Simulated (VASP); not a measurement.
# MnS (I-42m) in VASP: single point with PBEsol

Aim: the single point of MnS with PBEsol.

Program: VASP 6.6.1. These are calculated values, not measurements. Logs are shortened: lines on timing, memory, paths and dates and some standing lists are left out, and cuts for length are marked.

## (1) The cell of the first run

It takes space group I-42m (No. 121, tetragonal). Conventional cell: a = 4.911 Å, b = 4.911 Å, c = 9.823 Å, α = 90.00°, β = 90.00°, γ = 90.00°. Within 2.8 Å of Mn (site symmetry 2mm) lie 4 S at 2.12 to 2.13 Å. Mn (site symmetry 222) has 4 S at 2.13 Å within 2.8 Å. Within 2.8 Å of S (site symmetry m) lie 4 Mn at 2.12 to 2.13 Å.

## (2) Single point, PBEsol (atoms displaced along a vibrational mode)

Input file INCAR:

```
PREC = Accurate
ENCUT = 520
EDIFF = 1E-6
ISMEAR = 1
SIGMA = 0.2
LREAL = False
LASPH = True
NELM = 100
ALGO = Normal
ISIF = 2
LWAVE = False
LCHARG = True
GGA = PS
LELF = True
LVHAR = True
NBANDS = 48
```

Input file KPOINTS:

```
regular mesh
0
Gamma
  8 8 8
```

Input file POSCAR:

```
MnS
1.0
    0.0000000000      0.0000000000     -4.9113602888
    4.9113602888      0.0000000000      0.0000000000
    2.4556801444     -4.9113602888     -2.4556801444
Mn S
4 4
Direct
    0.7459278084      0.2459278084      0.5081443832
    0.2540721916      0.7540721916      0.4918556168
    0.5000000000      0.5000000000      0.0000000000
    0.0000000000      0.0000000000      0.0000000000
    0.6296282209      0.6203717791      0.2500000000
    0.1203717791      0.1296282209      0.2500000000
    0.3703717791      0.8703717791      0.7500000000
    0.8796282209      0.3796282209      0.7500000000
```

Potentials or basis: VASP PAW PBE potentials, release 64 (Mn_pv, S).

Command:

```console
> cat potpaw_PBE.64/Mn_pv/POTCAR potpaw_PBE.64/S/POTCAR > POTCAR
> mpirun -np 1 vasp_std > vasp.out
```

OUTCAR:

```text
PREC = Accurate
   ENCUT = 520
   EDIFF = 1E-6
   ISMEAR = 1
   LREAL = False
   LASPH = True
   NELM = 100
   ISIF = 2
   GGA = PS

 ion  position               nearest neighbor table
   1  0.746  0.246  0.508-   5 2.12   6 2.12   7 2.13   8 2.13
   2  0.254  0.754  0.492-   7 2.12   8 2.12   5 2.13   6 2.13
   3  0.500  0.500  0.000-   5 2.13   6 2.13   7 2.13   8 2.13
   4  0.000  0.000  0.000-   5 2.13   6 2.13   7 2.13   8 2.13
   5  0.630  0.620  0.250-   1 2.12   3 2.13   4 2.13   2 2.13
   6  0.120  0.130  0.250-   1 2.12   3 2.13   4 2.13   2 2.13
   7  0.370  0.870  0.750-   2 2.12   3 2.13   4 2.13   1 2.13
   8  0.880  0.380  0.750-   2 2.12   3 2.13   4 2.13   1 2.13

  LATTYP: Found a body centered tetragonal cell.
 ALAT       =     4.9113602888
 C/A-ratio  =     2.0000000000

  Lattice vectors:

 A1 = (  -2.4556801444,   4.9113602888,  -2.4556801444)
 A2 = (   2.4556801444,   4.9113602888,   2.4556801444)
 A3 = (   2.4556801444,  -4.9113602888,  -2.4556801444)

Analysis of symmetry for initial positions (statically):
=====================================================================
 Subroutine PRICEL returns:
 Original cell was already a primitive cell.

 Routine SETGRP: Setting up the symmetry group for a
 body centered tetragonal supercell.

 Subroutine GETGRP returns: Found  8 space group operations
 (whereof  4 operations were pure point group operations)
 out of a pool of 16 trial point group operations.

The static configuration has the point symmetry D_2 .
 The point group associated with its full space group is D_2d.

Analysis of symmetry for dynamics (positions and initial velocities):
=====================================================================
 Subroutine PRICEL returns:
 Original cell was already a primitive cell.

 Routine SETGRP: Setting up the symmetry group for a
 body centered tetragonal supercell.

 Subroutine GETGRP returns: Found  8 space group operations
 (whereof  4 operations were pure point group operations)
 out of a pool of 16 trial point group operations.

The dynamic configuration has the point symmetry D_2 .
 The point group associated with its full space group is D_2d.

 Subroutine INISYM returns: Found  8 space group operations
 (whereof  4 operations are pure point group operations),
 and found     1 'primitive' translations
[... 104 lines left out ...]
   LASPH  =      T    aspherical Exc in radial PAW
   ENCUT  =  520.0 eV  38.22 Ry    6.18 a.u.   9.13  9.13 11.18*2*pi/ulx,y,z
   NELM   =    100;   NELMIN=  2; NELMDL= -5     # of ELM steps
   EDIFF  = 0.1E-05   stopping-criterion for ELM
   LREAL  =      F    real-space projection
   EDIFFG = 0.1E-04   stopping-criterion for IOM
   NSW    =      0    number of steps for IOM
   IBRION =     -1    ionic relax: 0-MD 1-quasi-New 2-CG
   NFREE  =      0    steps in history (QN), initial steepest desc. (CG)
   ISIF   =      2    stress and relaxation
   ISYM   =      2    0-nonsym 1-usesym 2-fastsym
   POTIM  = 0.5000    time-step for ionic-motion
   TEBEG  =    0.0;   TEEND  =   0.0 temperature during run
   PSTRESS=    0.0 pullay stress
   NELECT =      76.0000    total number of electrons
   NUPDOWN=      -1.0000    fix difference up-down
   EMIN   =  10.00;   EMAX   =-10.00  energy-range for DOS
   EFERMI =   0.00;   METHOD = LEGACY
   ISMEAR =     1;   SIGMA  =   0.20  broadening in eV -4-tet -1-fermi 0-gaus
   EFERMI_NEDOS =   21; number of points for ismear=-14 and -15
   IALGO  =     38    algorithm
   IMIX   =      4    mixing-type and parameters
     AMIX     =   0.40;   BMIX     =  1.00
     AMIX_MAG =   1.60;   BMIX_MAG =  1.00
  volume/ion in A,a.u.               =      14.81        99.93
  Fermi-wavevector in a.u.,A,eV,Ry     =   1.411923  2.668147 27.123561  1.993526
  Thomas-Fermi vector in A             =   2.533724
   LORBIT       =      0    0 simple, 1 ext, 2 COOP (PROOUT), +10 PAW based schemes
   GGA     = PS    functional components
   LHFCALC =     F    Hartree Fock is set to
   AEXX    =    0.0000 exact exchange contribution
   IVDW    =     0    specifies the selected vdW correction
   LEPSILON=     F    determine dielectric tensor
   LRPA    =     F    only Hartree local field effects (RPA)
 non-spin polarized calculation
 Methfessel and Paxton  Order N= 1 SIGMA  =   0.20
  energy-cutoff  :      520.00
  volume of cell :      118.47
 maximum number of plane-waves:      3226
 NGX is ok and might be reduce to    40
   NGX = 19   NGY = 19   NGZ = 23

 number of electron      76.0000001 magnetization

 Free energy of the ion-electron system (eV)
  ---------------------------------------------------
  ext. energy  EPLUGINS =         0.00000000
  ---------------------------------------------------
  free energy    TOTEN  =       -59.09347270 eV

  energy without entropy =      -59.08091784  energy(sigma->0) =      -59.08928775

 E-fermi :   7.5251     XC(G=0): -11.5354

 val. band max:        7.5217035693   @ k =   0.3750   0.3750   0.0000
 cond. band min:       7.5259904444   @ k =  -0.2500  -0.3750   0.1250
 fundamental gap:      0.0042868751
 Fermi energy:         7.5251280586

 k-point     1 :       0.0000    0.0000    0.0000
  band No.  band energies     occupation
      1     -40.0296      2.00000
      2     -40.0258      2.00000
      3     -40.0258      2.00000
      4     -40.0198      2.00000
      5     -40.0198      2.00000
      6     -40.0137      2.00000
[... 1213 lines left out ...]
     47      10.0074     -0.00000
     48      10.5331     -0.00000

 [... further k-points ...]
[... 5 lines left out ...]
  --------------------------------------------------------------------------------------
  -------------------------------------------------------------------------------------
  Total        0.0094124      0.1138140      0.0094124      0.0000000      0.0000000      0.0000000
  in kB        0.1272936      1.5392202      0.1272936      0.0000000      0.0000000      0.0000000
  external PRESSURE =       0.5979358 kB  Pullay stress =       0.0000000 kB

 VOLUME and BASIS-vectors are now :
 -----------------------------------------------------------------------------
  energy-cutoff  :      520.00
  volume of cell :      118.47
      direct lattice vectors                 reciprocal lattice vectors
     0.000000000  0.000000000 -4.911360289     0.000000000  0.101804789 -0.203609579
     4.911360289  0.000000000  0.000000000     0.203609579  0.101804789  0.000000000
     2.455680144 -4.911360289 -2.455680144     0.000000000 -0.203609579  0.000000000

 POSITION                                       TOTAL-FORCE (eV/Angst)
 -----------------------------------------------------------------------------------
      2.45568     -2.49568     -4.91136         0.000000     -0.068431     -0.000000
      4.91136     -2.41568     -2.45568        -0.000000      0.068431      0.000000
      2.45568      0.00000     -2.45568        -0.000000      0.000000     -0.000000
      0.00000      0.00000      0.00000        -0.000000      0.000000      0.000000
      3.66079     -1.22784     -3.70625        -0.018252     -0.010494     -0.018252
      1.25057     -1.22784     -1.20511         0.018252     -0.010494      0.018252
      6.11647     -3.68352     -3.66079        -0.018252      0.010494      0.018252
      3.70625     -3.68352     -6.16193         0.018252      0.010494     -0.018252
 -----------------------------------------------------------------------------------
    total drift:                               -0.000003      0.000012      0.000003

  FREE ENERGIE OF THE ION-ELECTRON SYSTEM (eV)
  ---------------------------------------------------
  free  energy   TOTEN  =       -59.0934726994 eV

  energy  without entropy=      -59.0809178369  energy(sigma->0) =      -59.08928775
```

It took 5.2 min on 1 thread of Intel Xeon 6975P-C (Granite Rapids), shared host; peak memory 0.39 GiB.

Results:

* Free energy: -59.0935 eV
* Pressure: 0.1 GPa
* Largest force: 0.068 eV/Å
* Band gap on the k mesh: zero (bands 38 and 39 overlap by 0.73 eV)

Forces on the atoms (eV/Å):
```
Mn   0.000 -0.068  0.000
Mn   0.000  0.068  0.000
Mn   0.000  0.000  0.000
Mn   0.000  0.000  0.000
S   -0.018 -0.010 -0.018
S    0.018 -0.010  0.018
S   -0.018  0.010  0.018
S    0.018  0.010 -0.018
```

Stress tensor (GPa, compression positive):
```
0.01 0.00 0.00
0.00 0.15 0.00
0.00 0.00 0.01
```

Caveat: the cell differs from its parent crystal (atoms displaced along a vibrational mode); the PAW data sets were made with another functional, which shifts forces and pressure a little; the run has no spin polarisation; semilocal functionals often make such compounds metallic where correlation or magnetic order opens a gap, which also shifts bond lengths. Spin polarisation is off, so any magnetic state and its effect on volume and gap are missing.
